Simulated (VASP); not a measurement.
TlBi2: electric field gradients with r2SCAN

Crystal: TlBi2.

```xyz
3
Lattice="5.7087 0.0000 0.0000 -2.8543 4.9438 0.0000 0.0000 0.0000 3.3938" Properties=species:S:1:pos:R:3 pbc="T T T"
Tl    0.0000    0.0000    0.0000
Bi    2.8543    1.6479    1.6969
Bi    0.0000    3.2959    1.6969
```

| Quantity | Value |
| --- | --- |
| Program | VASP 6.6.1 |
| Task | electric field gradients |
| Functional | r2SCAN |
| Potentials or basis | VASP PAW PBE potentials, release 64 (Tl_d, Bi_d) |
| Cutoff | 520 eV |
| k mesh | 8 × 8 × 11 |
| Occupations | fermi-dirac, width 0.05 eV |
| Spin | no spin polarisation |
| Dipole correction | no |
| Further INCAR settings | ALGO = Normal; EDIFF = 1e-08; NBANDS = 28 |

* Pressure: 0.0 GPa

Stress tensor (GPa, compression positive):
```
-0.31  0.00  0.00
 0.00 -0.31  0.00
 0.00  0.00  0.68
```

Levels at points of the mesh, in eV from the Fermi level:
```tsv
k point	band 18	band 19	band 20	band 21	band 22	band 23	band 24	band 25	band 26	band 27
(0.00, 0.00, 0.00)	-6.33	-3.34	-3.34	-1.86	-1.86	2.31	5.59	6.76	6.76	6.99
(0.50, 0.00, 0.00)	-7.50	-4.63	-0.62	0.02	1.94	3.10	3.43	3.55	4.18	7.46
```

Electric field gradients, principal values (V/Å²):
| atom | least | middle | greatest (by size) |
| --- | --- | --- | --- |
| 1 Tl | 22.528 | 22.530 | -45.058 |
| 2 Bi | 60.905 | 60.906 | -121.811 |
| 3 Bi | 60.905 | 60.906 | -121.811 |

Wall time 6.9 min on 1 thread of AMD EPYC 9R45 96-Core Processor (Zen 5), on a shared host, peak memory 0.29 GiB.

Caveat: without QUAD_EFG the Cq values of the log hold for a quadrupole moment of 1 mb, not for the nuclei; the PAW data sets were made with another functional, which shifts forces and pressure a little; spin-orbit coupling is left out, which moves the levels of the heavy elements.
